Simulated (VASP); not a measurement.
# TaO3 (Pm-3m) in VASP: notebook

TaO3 is run at these levels: PBEsol; tasks: single point.

Everything below comes from runs of VASP 6.6.1. Logs are shortened: lines on timing, memory, paths and dates and some standing lists are left out, and cuts for length are marked.

## (1) The cell of the first run

The structure is cubic, space group Pm-3m (No. 221). The conventional cell has a = 3.907 Å, b = 3.907 Å, c = 3.907 Å, α = 90.00°, β = 90.00°, γ = 90.00°. Within 2.6 Å of Ta (site symmetry m-3m) lie 6 O at 1.95 Å. Within 2.6 Å of O (site symmetry 4/mmm) lie 2 Ta at 1.95 Å.

## (2) Single point, PBEsol

INCAR

```
SYSTEM = TaO3
  ALGO = Normal
  EDIFF = 1E-6
  ENCUT = 520
  GGA = PS
  ISIF = 2
  ISMEAR = -1
  LASPH = .TRUE.
  LCHARG = .FALSE.
  LREAL = .FALSE.
  LWAVE = .FALSE.
  NBANDS = 22
  NELM = 100
  PREC = Accurate
  SIGMA = 0.1
```

KPOINTS

```
k-points
0
G
  6 6 6
  0 0 0
```

POSCAR

```
TaO3
1.0
    3.9068192765      0.0000000000      0.0000000000
    0.0000000000      3.9068192765      0.0000000000
    0.0000000000      0.0000000000      3.9068192765
Ta O
1 3
Direct
    0.5000000000      0.5000000000      0.5000000000
    0.0000000000      0.5000000000      0.5000000000
    0.5000000000      0.5000000000      0.0000000000
    0.5000000000      0.0000000000      0.5000000000
```

Potentials or basis: VASP PAW PBE potentials, release 64 (Ta_pv, O).

Command:

```sh
> cat potpaw_PBE.64/Ta_pv/POTCAR potpaw_PBE.64/O/POTCAR > POTCAR
> mpirun -np 1 vasp_std > vasp.out
```

OUTCAR:

```text
SYSTEM = TaO3
   EDIFF = 1E-6
   ENCUT = 520
   GGA = PS
   ISIF = 2
   ISMEAR = -1
   LASPH = .TRUE.
   LREAL = .FALSE.
   NELM = 100
   PREC = Accurate

 ion  position               nearest neighbor table
   1  0.500  0.500  0.500-   2 1.95   3 1.95   4 1.95   3 1.95   4 1.95   2 1.95
   2  0.000  0.500  0.500-   1 1.95   1 1.95
   3  0.500  0.500  0.000-   1 1.95   1 1.95
   4  0.500  0.000  0.500-   1 1.95   1 1.95

  LATTYP: Found a simple cubic cell.
 ALAT       =     3.9068192765

  Lattice vectors:

 A1 = (   3.9068192765,   0.0000000000,   0.0000000000)
 A2 = (   0.0000000000,   3.9068192765,   0.0000000000)
 A3 = (   0.0000000000,   0.0000000000,   3.9068192765)

Analysis of symmetry for initial positions (statically):
=====================================================================
 Subroutine PRICEL returns:
 Original cell was already a primitive cell.

 Routine SETGRP: Setting up the symmetry group for a
 simple cubic supercell.

 Subroutine GETGRP returns: Found 48 space group operations
 (whereof 48 operations were pure point group operations)
 out of a pool of 48 trial point group operations.

The static configuration has the point symmetry O_h .

Analysis of symmetry for dynamics (positions and initial velocities):
=====================================================================
 Subroutine PRICEL returns:
 Original cell was already a primitive cell.

 Routine SETGRP: Setting up the symmetry group for a
 simple cubic supercell.

 Subroutine GETGRP returns: Found 48 space group operations
 (whereof 48 operations were pure point group operations)
 out of a pool of 48 trial point group operations.

The dynamic configuration has the point symmetry O_h .

 Subroutine INISYM returns: Found 48 space group operations
 (whereof 48 operations are pure point group operations),
 and found     1 'primitive' translations

----------------------------------------------------------------------------------------

                                     Primitive cell

  volume of cell :      59.6307

  direct lattice vectors                    reciprocal lattice vectors
     3.906819276  0.000000000  0.000000000     0.255962697  0.000000000  0.000000000
     0.000000000  3.906819276  0.000000000     0.000000000  0.255962697  0.000000000
     0.000000000  0.000000000  3.906819276     0.000000000  0.000000000  0.255962697
[... 81 lines left out ...]
   ENCUT  =  520.0 eV  38.22 Ry    6.18 a.u.   7.26  7.26  7.26*2*pi/ulx,y,z
   NELM   =    100;   NELMIN=  2; NELMDL= -5     # of ELM steps
   EDIFF  = 0.1E-05   stopping-criterion for ELM
   LREAL  =      F    real-space projection
   EDIFFG = 0.1E-04   stopping-criterion for IOM
   NSW    =      0    number of steps for IOM
   IBRION =     -1    ionic relax: 0-MD 1-quasi-New 2-CG
   NFREE  =      0    steps in history (QN), initial steepest desc. (CG)
   ISIF   =      2    stress and relaxation
   ISYM   =      2    0-nonsym 1-usesym 2-fastsym
   POTIM  = 0.5000    time-step for ionic-motion
   TEBEG  =    0.0;   TEEND  =   0.0 temperature during run
   PSTRESS=    0.0 pullay stress
   NELECT =      29.0000    total number of electrons
   NUPDOWN=      -1.0000    fix difference up-down
   EMIN   =  10.00;   EMAX   =-10.00  energy-range for DOS
   EFERMI =   0.00;   METHOD = LEGACY
   ISMEAR =    -1;   SIGMA  =   0.10  broadening in eV -4-tet -1-fermi 0-gaus
   EFERMI_NEDOS =   21; number of points for ismear=-14 and -15
   IALGO  =     38    algorithm
   IMIX   =      4    mixing-type and parameters
     AMIX     =   0.40;   BMIX     =  1.00
     AMIX_MAG =   1.60;   BMIX_MAG =  1.00
  volume/ion in A,a.u.               =      14.91       100.60
  Fermi-wavevector in a.u.,A,eV,Ry     =   1.287412  2.432856 22.550695  1.657429
  Thomas-Fermi vector in A             =   2.419428
   LORBIT       =      0    0 simple, 1 ext, 2 COOP (PROOUT), +10 PAW based schemes
   GGA     = PS    functional components
   LHFCALC =     F    Hartree Fock is set to
   AEXX    =    0.0000 exact exchange contribution
   IVDW    =     0    specifies the selected vdW correction
   LEPSILON=     F    determine dielectric tensor
   LRPA    =     F    only Hartree local field effects (RPA)
 non-spin polarized calculation
  energy-cutoff  :      520.00
  volume of cell :       59.63
 maximum number of plane-waves:      1640
 NGX is ok and might be reduce to    30
   NGX = 15   NGY = 15   NGZ = 15

 number of electron      29.0000010 magnetization

 Free energy of the ion-electron system (eV)
  ---------------------------------------------------
  ext. energy  EPLUGINS =         0.00000000
  ---------------------------------------------------
  free energy    TOTEN  =       -37.19211582 eV

  energy without entropy =      -37.09907333  energy(sigma->0) =      -37.14559458

 E-fermi :  -0.8083     XC(G=0):  -9.4563

 val. band max:       -0.8101067665   @ k =   0.3333   0.3333   0.1667
 cond. band min:      -0.7500137830   @ k =   0.5000   0.3333   0.3333
 fundamental gap:      0.0600929836
 Fermi energy:        -0.8083176842

 k-point     1 :       0.0000    0.0000    0.0000
  band No.  band energies     occupation
      1     -34.2591      2.00000
      2     -34.2591      2.00000
      3     -34.2591      2.00000
      4     -18.2244      2.00000
      5     -17.4999      2.00000
      6     -17.4999      2.00000
[... 489 lines left out ...]
     21      13.2674      0.00000
     22      13.2674      0.00000

------------------------ aborting loop because EDIFF is reached ----------------------------------------

  FORCE on cell =-STRESS in cart. coord.  units (eV):
  Direction    XX          YY          ZZ          XY          YZ          ZX
  --------------------------------------------------------------------------------------
  -------------------------------------------------------------------------------------
  Total        1.1588710      1.1588710      1.1588710      0.0000000      0.0000000     -0.0000000
  in kB       31.1369240     31.1369240     31.1369240      0.0000000      0.0000000     -0.0000000
  external PRESSURE =      31.1369240 kB  Pullay stress =       0.0000000 kB

 VOLUME and BASIS-vectors are now :
 -----------------------------------------------------------------------------
  energy-cutoff  :      520.00
  volume of cell :       59.63
      direct lattice vectors                 reciprocal lattice vectors
     3.906819276  0.000000000  0.000000000     0.255962697  0.000000000  0.000000000
     0.000000000  3.906819276  0.000000000     0.000000000  0.255962697  0.000000000
     0.000000000  0.000000000  3.906819276     0.000000000  0.000000000  0.255962697

 POSITION                                       TOTAL-FORCE (eV/Angst)
 -----------------------------------------------------------------------------------
      1.95341      1.95341      1.95341         0.000000      0.000000      0.000000
      0.00000      1.95341      1.95341         0.000000      0.000000      0.000000
      1.95341      1.95341      0.00000         0.000000      0.000000      0.000000
      1.95341      0.00000      1.95341         0.000000      0.000000      0.000000
 -----------------------------------------------------------------------------------
    total drift:                                0.000000      0.000000     -0.000000

  FREE ENERGIE OF THE ION-ELECTRON SYSTEM (eV)
  ---------------------------------------------------
  free  energy   TOTEN  =       -37.1921158232 eV

  energy  without entropy=      -37.0990733337  energy(sigma->0) =      -37.14559458
```

It took 21 s on 1 thread of Intel Xeon 6975P-C, shared host; peak memory 0.18 GiB.

Results:

- Free energy: -37.1921 eV
- Pressure: 3.1 GPa

Caveat: the PAW data sets were made with another functional, which shifts forces and pressure a little; spin-orbit coupling is left out, which moves the levels of the heavy elements; an odd number of electrons without spin polarisation forces a metal; a magnetic or distorted state may lie lower.

## (3) Single point, PBEsol

This run uses another cell than the first one, of 15.53 Å³/atom, 1.042 times its volume.

INCAR

```
  ALGO = Normal
  EDIFF = 1E-6
  ENCUT = 520
  GGA = PS
  ISIF = 2
  ISMEAR = -1
  LASPH = T
  LCHARG = T
  LELF = T
  LREAL = F
  LVHAR = T
  LWAVE = F
  NBANDS = 22
  NELM = 80
  PREC = Accurate
  SIGMA = 0.1
```

KPOINTS

```
k-points
0
Gamma
  6 6 6
```

POSCAR

```
TaO3
1.0
    3.9603440000      0.0000000000      0.0000000000
    0.0000000000      3.9603440000      0.0000000000
    0.0000000000      0.0000000000      3.9603440000
Ta O
1 3
Direct
    0.5000000000      0.5000000000      0.5000000000
    0.0000000000      0.5000000000      0.5000000000
    0.5000000000      0.5000000000      0.0000000000
    0.5000000000      0.0000000000      0.5000000000
```

Potentials or basis: VASP PAW PBE potentials, release 64 (Ta_pv, O).

Command:

```sh
> cat potpaw_PBE.64/Ta_pv/POTCAR potpaw_PBE.64/O/POTCAR > POTCAR
> mpirun -np 1 vasp_std > vasp.out
```

Run time: 22 s. Hardware: 1 thread of Intel Xeon 6975P-C, shared host; peak memory 0.18 GiB.

Results (log left out):

| Property | Result |
| --- | --- |
| Free energy | -37.1790 eV |
| Pressure | -4.9 GPa |

Levels at points of the mesh, in eV from the Fermi level:
| k point | band 11 | band 12 | band 13 | band 14 | band 15 | band 16 | band 17 | band 18 | band 19 | band 20 |
| --- | --- | --- | --- | --- | --- | --- | --- | --- | --- | --- |
| (0.00, 0.00, 0.00) | -0.64 | -0.64 | -0.45 | -0.45 | -0.45 | 2.89 | 2.89 | 2.89 | 6.84 | 7.35 |
| (0.50, 0.00, 0.00) | -1.81 | -1.72 | -0.88 | -0.50 | -0.50 | 2.96 | 5.53 | 5.53 | 7.38 | 9.01 |
| (0.50, 0.50, 0.00) | -2.22 | -1.37 | -1.26 | -1.26 | 0.32 | 5.57 | 5.57 | 7.00 | 8.42 | 10.90 |
| (0.50, 0.50, 0.50) | -3.93 | -3.93 | 0.33 | 0.33 | 0.33 | 7.02 | 7.02 | 7.02 | 9.60 | 13.30 |

Caveat: the PAW data sets were made with another functional, which shifts forces and pressure a little; spin-orbit coupling is left out, which moves the levels of the heavy elements; an odd number of electrons without spin polarisation forces a metal; a magnetic or distorted state may lie lower.

## (4) Single point, PBEsol

This run uses another cell than the first one, of 16.15 Å³/atom, 1.083 times its volume.

INCAR

```
SYSTEM = TaO3
ALGO = Normal ; EDIFF = 1E-6
ENCUT = 520 ; GGA = PS
ISIF = 2 ; ISMEAR = -1
LASPH = .TRUE. ; LCHARG = .TRUE.
LELF = .TRUE. ; LREAL = .FALSE.
LVHAR = .TRUE. ; LWAVE = .FALSE.
NBANDS = 22 ; NELM = 60
PREC = Accurate ; SIGMA = 0.1
```

KPOINTS

```
k-points
0
G
  6 6 6
  0 0 0
```

POSCAR

```
TaO3
1.0
    4.0124597660      0.0000000000      0.0000000000
    0.0000000000      4.0124597660      0.0000000000
    0.0000000000      0.0000000000      4.0124597660
Ta O
1 3
Direct
    0.5000000000      0.5000000000      0.5000000000
    0.0000000000      0.5000000000      0.5000000000
    0.5000000000      0.5000000000      0.0000000000
    0.5000000000      0.0000000000      0.5000000000
```

Command:

```sh
> cat potpaw_PBE.64/Ta_pv/POTCAR potpaw_PBE.64/O/POTCAR > POTCAR
> mpirun -np 1 vasp_std > vasp.out
```

Wall time 25 s (1 thread of Intel Xeon 6975P-C, shared host); peak memory 0.18 GiB.

Results (log left out):

- Free energy: -37.0548 eV
- Pressure: -11.3 GPa

Levels at points of the mesh, in eV from the Fermi level:
| k point | band 11 | band 12 | band 13 | band 14 | band 15 | band 16 | band 17 | band 18 | band 19 | band 20 |
| --- | --- | --- | --- | --- | --- | --- | --- | --- | --- | --- |
| (0.00, 0.00, 0.00) | -0.61 | -0.61 | -0.46 | -0.46 | -0.46 | 2.77 | 2.77 | 2.77 | 6.72 | 6.88 |
| (0.50, 0.00, 0.00) | -1.85 | -1.63 | -0.82 | -0.50 | -0.50 | 2.83 | 5.25 | 5.25 | 6.90 | 8.52 |
| (0.50, 0.50, 0.00) | -2.11 | -1.46 | -1.19 | -1.19 | 0.30 | 5.29 | 5.29 | 6.62 | 7.87 | 10.82 |
| (0.50, 0.50, 0.50) | -3.74 | -3.74 | 0.31 | 0.31 | 0.31 | 6.65 | 6.65 | 6.65 | 9.63 | 12.60 |

Caveat: the PAW data sets were made with another functional, which shifts forces and pressure a little; spin-orbit coupling is left out, which moves the levels of the heavy elements; an odd number of electrons without spin polarisation forces a metal; a magnetic or distorted state may lie lower.

## (5) Single point, PBEsol

This run uses another cell than the first one, of 16.77 Å³/atom, 1.125 times its volume.

INCAR

```
ALGO     = Normal         # electronic algorithm
EDIFF    = 1E-6           # SCF threshold, eV
ENCUT    = 520            # plane-wave cutoff, eV
GGA      = PS             # functional
ISIF     = 2              # what is computed and relaxed
ISMEAR   = -1             # smearing method
LASPH    = True           # aspherical terms in the spheres
LCHARG   = False          # write CHGCAR
LREAL    = False          # projectors in reciprocal space
LWAVE    = False          # write WAVECAR
NBANDS   = 22             # bands
NELM     = 60             # most SCF steps
PREC     = Accurate       # precision mode
SIGMA    = 0.1            # smearing width, eV
```

KPOINTS

```
k-points
0
Gamma
  6 6 6
```

POSCAR

```
TaO3
1.0
    4.0632557883      0.0000000000      0.0000000000
    0.0000000000      4.0632557883      0.0000000000
    0.0000000000      0.0000000000      4.0632557883
Ta O
1 3
Direct
    0.5000000000      0.5000000000      0.5000000000
    0.0000000000      0.5000000000      0.5000000000
    0.5000000000      0.5000000000      0.0000000000
    0.5000000000      0.0000000000      0.5000000000
```

Command:

```sh
> cat potpaw_PBE.64/Ta_pv/POTCAR potpaw_PBE.64/O/POTCAR > POTCAR
> mpirun -np 1 vasp_std > vasp.out
```

Run time: 26 s. Hardware: 1 thread of Intel Xeon 6975P-C, shared host; peak memory 0.18 GiB.

The run converged. Its results:

* Free energy: -36.8421 eV
* Pressure: -16.4 GPa

Levels at points of the mesh, in eV from the Fermi level:
```tsv
k point	band 11	band 12	band 13	band 14	band 15	band 16	band 17	band 18	band 19	band 20
(0.00, 0.00, 0.00)	-0.57	-0.57	-0.47	-0.47	-0.47	2.65	2.65	2.65	6.44	6.44
(0.50, 0.00, 0.00)	-1.88	-1.55	-0.77	-0.49	-0.49	2.70	4.99	4.99	6.46	8.04
(0.50, 0.50, 0.00)	-2.01	-1.54	-1.13	-1.13	0.28	5.02	5.02	6.28	7.37	10.75
(0.50, 0.50, 0.50)	-3.57	-3.57	0.29	0.29	0.29	6.30	6.30	6.30	9.66	11.95
```

Caveat: the PAW data sets were made with another functional, which shifts forces and pressure a little; spin-orbit coupling is left out, which moves the levels of the heavy elements; an odd number of electrons without spin polarisation forces a metal; a magnetic or distorted state may lie lower.

## (6) Single point, PBEsol

This run uses another cell than the first one, of 17.39 Å³/atom, 1.167 times its volume.

INCAR

```
SYSTEM = TaO3
  ALGO = Normal
  EDIFF = 1E-6
  ENCUT = 520
  GGA = PS
  ISIF = 2
  ISMEAR = -1
  LASPH = .TRUE.
  LCHARG = .FALSE.
  LREAL = .FALSE.
  LWAVE = .FALSE.
  NBANDS = 22
  NELM = 80
  PREC = Accurate
  SIGMA = 0.1
```

KPOINTS

```
k-points
0
G
  6 6 6
  0 0 0
```

POSCAR

```
TaO3
1.0
    4.1128125723      0.0000000000      0.0000000000
    0.0000000000      4.1128125723      0.0000000000
    0.0000000000      0.0000000000      4.1128125723
Ta O
1 3
Direct
    0.5000000000      0.5000000000      0.5000000000
    0.0000000000      0.5000000000      0.5000000000
    0.5000000000      0.5000000000      0.0000000000
    0.5000000000      0.0000000000      0.5000000000
```

Potentials or basis: VASP PAW PBE potentials, release 64 (Ta_pv, O).

Command:

```sh
> cat potpaw_PBE.64/Ta_pv/POTCAR potpaw_PBE.64/O/POTCAR > POTCAR
> mpirun -np 1 vasp_std > vasp.out
```

Run time: 21 s. Hardware: 1 thread of Intel Xeon 6975P-C, shared host; peak memory 0.18 GiB.

Results (log left out):

```
Free energy : -36.5585 eV
Pressure    : -20.4 GPa
```

Levels at points of the mesh, in eV from the Fermi level:
| k point | band 12 | band 13 | band 14 | band 15 | band 16 | band 17 | band 18 | band 19 |
| --- | --- | --- | --- | --- | --- | --- | --- | --- |
| (0.00, 0.00, 0.00) | -0.54 | -0.47 | -0.47 | -0.47 | 2.53 | 2.53 | 2.53 | 6.03 |
| (0.50, 0.00, 0.00) | -1.47 | -0.73 | -0.48 | -0.48 | 2.58 | 4.74 | 4.74 | 6.05 |
| (0.50, 0.50, 0.00) | -1.59 | -1.07 | -1.07 | 0.27 | 4.77 | 4.77 | 5.96 | 6.90 |
| (0.50, 0.50, 0.50) | -3.41 | 0.28 | 0.28 | 0.28 | 5.98 | 5.98 | 5.98 | 9.68 |

Caveat: the PAW data sets were made with another functional, which shifts forces and pressure a little; spin-orbit coupling is left out, which moves the levels of the heavy elements; an odd number of electrons without spin polarisation forces a metal; a magnetic or distorted state may lie lower.

## (7) Overview

```csv
cell,gap on the mesh (eV),pressure (GPa)
"a = 3.907 Å, 4 atoms",none,3.1
"a = 3.960 Å, 4 atoms",none,-4.9
"a = 4.012 Å, 4 atoms",none,-11.3
"a = 4.063 Å, 4 atoms",none,-16.4
"a = 4.113 Å, 4 atoms",none,-20.4
```

Alike in all rows: task single point; level PBEsol; potentials or basis VASP PAW PBE potentials, release 64 (Ta_pv, O); no spin polarisation; k mesh 6 × 6 × 6; cutoff (eV) 520; smearing fermi-dirac 0.1 eV.

Caveats: the PAW data sets were made with another functional, which shifts forces and pressure a little; spin-orbit coupling is left out, which moves the levels of the heavy elements; an odd number of electrons without spin polarisation forces a metal; a magnetic or distorted state may lie lower.

Absolute energies hang on the potentials; compare differences alone.
